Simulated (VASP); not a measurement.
# LaIr2 (Fd-3m) in VASP: further runs, part 2 of 2

VASP 6.6.1. Earlier steps stand in the parts before.

### 5 Single point, PBEsol

Input file INCAR:

```
SYSTEM = LaIr2
  ALGO = Normal
  EDIFF = 1E-6
  ENCUT = 520
  GGA = PS
  ISIF = 2
  ISMEAR = 1
  LASPH = .True.
  LCHARG = .True.
  LELF = .True.
  LREAL = .False.
  LVHAR = .True.
  LWAVE = .False.
  NBANDS = 38
  NELM = 100
  PREC = Accurate
  SIGMA = 0.1
```

Input file KPOINTS:

```
k-points
0
Gamma
  6 6 6
  0 0 0
```

Input file POSCAR:

```
LaIr2
1.0
    0.0000000000      3.8430000000      3.8430000000
    3.8430000000      0.0000000000      3.8430000000
    3.8430000000      3.8430000000      0.0000000000
La Ir
2 4
Direct
    0.0000000000      0.0000000000      0.0000000000
    0.2500000000      0.2500000000      0.2500000000
    0.6250000000      0.6250000000      0.6250000000
    0.1250000000      0.6250000000      0.6250000000
    0.6250000000      0.6250000000      0.1250000000
    0.6250000000      0.1250000000      0.6250000000
```

Potentials or basis: VASP PAW PBE potentials, release 64 (La, Ir).

Run with:

```
$ cat potpaw_PBE.64/La/POTCAR potpaw_PBE.64/Ir/POTCAR > POTCAR
$ mpirun -np 1 vasp_std > vasp.out
```

OUTCAR:

```text
SYSTEM = LaIr2
   EDIFF = 1E-6
   ENCUT = 520
   GGA = PS
   ISIF = 2
   ISMEAR = 1
   LASPH = .True.
   LREAL = .False.
   NELM = 100
   PREC = Accurate

 ion  position               nearest neighbor table
   1  0.000  0.000  0.000-   6 3.19   4 3.19   3 3.19   5 3.19   5 3.19   5 3.19   3 3.19   4 3.19
                             6 3.19   4 3.19   3 3.19   6 3.19   2 3.33   2 3.33   2 3.33   2 3.33
   2  0.250  0.250  0.250-   5 3.19   3 3.19   4 3.19   6 3.19   4 3.19   6 3.19   3 3.19   6 3.19
                             5 3.19   3 3.19   5 3.19   4 3.19   1 3.33   1 3.33   1 3.33   1 3.33
   3  0.625  0.625  0.625-   4 2.72   5 2.72   6 2.72   5 2.72   6 2.72   4 2.72   1 3.19   2 3.19
                             1 3.19   2 3.19   1 3.19   2 3.19
   4  0.125  0.625  0.625-   3 2.72   5 2.72   6 2.72   3 2.72   5 2.72   6 2.72   2 3.19   1 3.19
                             2 3.19   1 3.19   1 3.19   2 3.19
   5  0.625  0.625  0.125-   3 2.72   3 2.72   4 2.72   6 2.72   6 2.72   4 2.72   1 3.19   2 3.19
                             1 3.19   2 3.19   1 3.19   2 3.19
   6  0.625  0.125  0.625-   3 2.72   5 2.72   3 2.72   4 2.72   5 2.72   4 2.72   1 3.19   2 3.19
                             2 3.19   1 3.19   1 3.19   2 3.19

  LATTYP: Found a face centered cubic cell.
 ALAT       =     7.6860000000

  Lattice vectors:

 A1 = (   0.0000000000,   3.8430000000,   3.8430000000)
 A2 = (   3.8430000000,   0.0000000000,   3.8430000000)
 A3 = (   3.8430000000,   3.8430000000,   0.0000000000)

Analysis of symmetry for initial positions (statically):
=====================================================================
 Subroutine PRICEL returns:
 Original cell was already a primitive cell.

 Routine SETGRP: Setting up the symmetry group for a
 face centered cubic supercell.

 Subroutine GETGRP returns: Found 48 space group operations
 (whereof 24 operations were pure point group operations)
 out of a pool of 48 trial point group operations.

The static configuration has the point symmetry T_d .
 The point group associated with its full space group is O_h .
[... 135 lines left out ...]
  Fermi-wavevector in a.u.,A,eV,Ry     =   1.308791  2.473257 23.305896  1.712935
  Thomas-Fermi vector in A             =   2.439434
   LORBIT       =      0    0 simple, 1 ext, 2 COOP (PROOUT), +10 PAW based schemes
   GGA     = PS    functional components
   LHFCALC =     F    Hartree Fock is set to
   AEXX    =    0.0000 exact exchange contribution
   IVDW    =     0    specifies the selected vdW correction
   LEPSILON=     F    determine dielectric tensor
   LRPA    =     F    only Hartree local field effects (RPA)
 non-spin polarized calculation
 Methfessel and Paxton  Order N= 1 SIGMA  =   0.10
  energy-cutoff  :      520.00
  volume of cell :      113.51
 maximum number of plane-waves:      3119
   NGX = 21   NGY = 21   NGZ = 21

 number of electron      58.0000005 magnetization

 Free energy of the ion-electron system (eV)
  ---------------------------------------------------
  ext. energy  EPLUGINS =         0.00000000
  ---------------------------------------------------
  free energy    TOTEN  =       -54.15644249 eV

  energy without entropy =      -54.16104588  energy(sigma->0) =      -54.15797695

 E-fermi :   9.7095     XC(G=0): -12.5007

 val. band max:        9.6627105391   @ k =   0.1667   0.1667   0.0000
 cond. band min:       9.7133525590   @ k =   0.3333   0.3333   0.0000
 fundamental gap:      0.0506420199
 Fermi energy:         9.7094790569

 k-point     1 :       0.0000    0.0000    0.0000
  band No.  band energies     occupation
      1     -22.3314      2.00000
      2     -21.8319      2.00000
      3      -6.5883      2.00000
      4      -6.5883      2.00000
      5      -6.5883      2.00000
      6      -5.5760      2.00000
[... 645 lines left out ...]
     37      12.5039      0.00000
     38      12.5044      0.00000

------------------------ aborting loop because EDIFF is reached ----------------------------------------

  FORCE on cell =-STRESS in cart. coord.  units (eV):
  Direction    XX          YY          ZZ          XY          YZ          ZX
  --------------------------------------------------------------------------------------
  -------------------------------------------------------------------------------------
  Total       -2.3571547     -2.3571547     -2.3571547      0.0000000     -0.0000000      0.0000000
  in kB      -33.2703619    -33.2703619    -33.2703619      0.0000000     -0.0000000      0.0000000
  external PRESSURE =     -33.2703619 kB  Pullay stress =       0.0000000 kB

 VOLUME and BASIS-vectors are now :
 -----------------------------------------------------------------------------
  energy-cutoff  :      520.00
  volume of cell :      113.51
      direct lattice vectors                 reciprocal lattice vectors
     0.000000000  3.843000000  3.843000000    -0.130106687  0.130106687  0.130106687
     3.843000000  0.000000000  3.843000000     0.130106687 -0.130106687  0.130106687
     3.843000000  3.843000000  0.000000000     0.130106687  0.130106687 -0.130106687

 POSITION                                       TOTAL-FORCE (eV/Angst)
 -----------------------------------------------------------------------------------
      0.00000      0.00000      0.00000        -0.000000     -0.000000     -0.000000
      1.92150      1.92150      1.92150         0.000000      0.000000      0.000000
      4.80375      4.80375      4.80375        -0.000000     -0.000000     -0.000000
      4.80375      2.88225      2.88225        -0.000000     -0.000000     -0.000000
      2.88225      2.88225      4.80375        -0.000000     -0.000000     -0.000000
      2.88225      4.80375      2.88225        -0.000000     -0.000000     -0.000000
 -----------------------------------------------------------------------------------
    total drift:                                0.000000      0.000000      0.000000

  FREE ENERGIE OF THE ION-ELECTRON SYSTEM (eV)
  ---------------------------------------------------
  free  energy   TOTEN  =       -54.1564424865 eV

  energy  without entropy=      -54.1610458823  energy(sigma->0) =      -54.15797695
```

stdout:

```text
POSCAR found type information on POSCAR LaIr
 POSCAR found :  2 types and       6 ions
 scaLAPACK will be used
 -----------------------------------------------------------------------------
|                                                                             |
|                                                                             |
|     You enforced a specific xc type in the INCAR file but a different       |
|     I HOPE YOU KNOW WHAT YOU ARE DOING!                                     |
|                                                                             |
 -----------------------------------------------------------------------------

 LDA part: xc-table for (Slater+PW92), standard interpolation
 POSCAR, INCAR and KPOINTS ok, starting setup
 FFT: planning ... GRIDC
 FFT: planning ... GRID_SOFT
 FFT: planning ... GRID
 WAVECAR not read
 entering main loop
```

Run time: 2.3 min. Hardware: 1 thread of AMD EPYC 7R13, shared host; peak memory 0.25 GiB.

Results:

```yaml
Free_energy: -54.1564 eV
Pressure: -3.3 GPa
Band_gap_on_the_k_mesh: zero (bands 29 and 30 overlap by 1.21 eV)
```

Caveat: the cell stands under tension; the PAW data sets were made with another functional, which shifts forces and pressure a little; spin-orbit coupling is left out, which moves the levels of the heavy elements.

### 6 Overview

| smearing | gap on the mesh (eV) | pressure (GPa) |
| --- | --- | --- |
| methfessel-paxton 0.5 eV | none | -3.4 |
| methfessel-paxton 0.3 eV | none | -3.3 |
| methfessel-paxton 0.2 eV | none | -3.3 |
| methfessel-paxton 0.1 eV | none | -3.3 |

Alike in all rows: task single point; level PBEsol; potentials or basis VASP PAW PBE potentials, release 64 (La, Ir); no spin polarisation; cell as given; k mesh 6 × 6 × 6; cutoff (eV) 520.

Caveats: the cell stands under tension; the PAW data sets were made with another functional, which shifts forces and pressure a little; spin-orbit coupling is left out, which moves the levels of the heavy elements; so wide a smearing shifts energies and pressures (at least some runs).

Total energies depend on the potentials used, so only differences within one code and one set of settings carry meaning.

The gap in the log of VASP goes by the Fermi energy; the results here count the filled bands.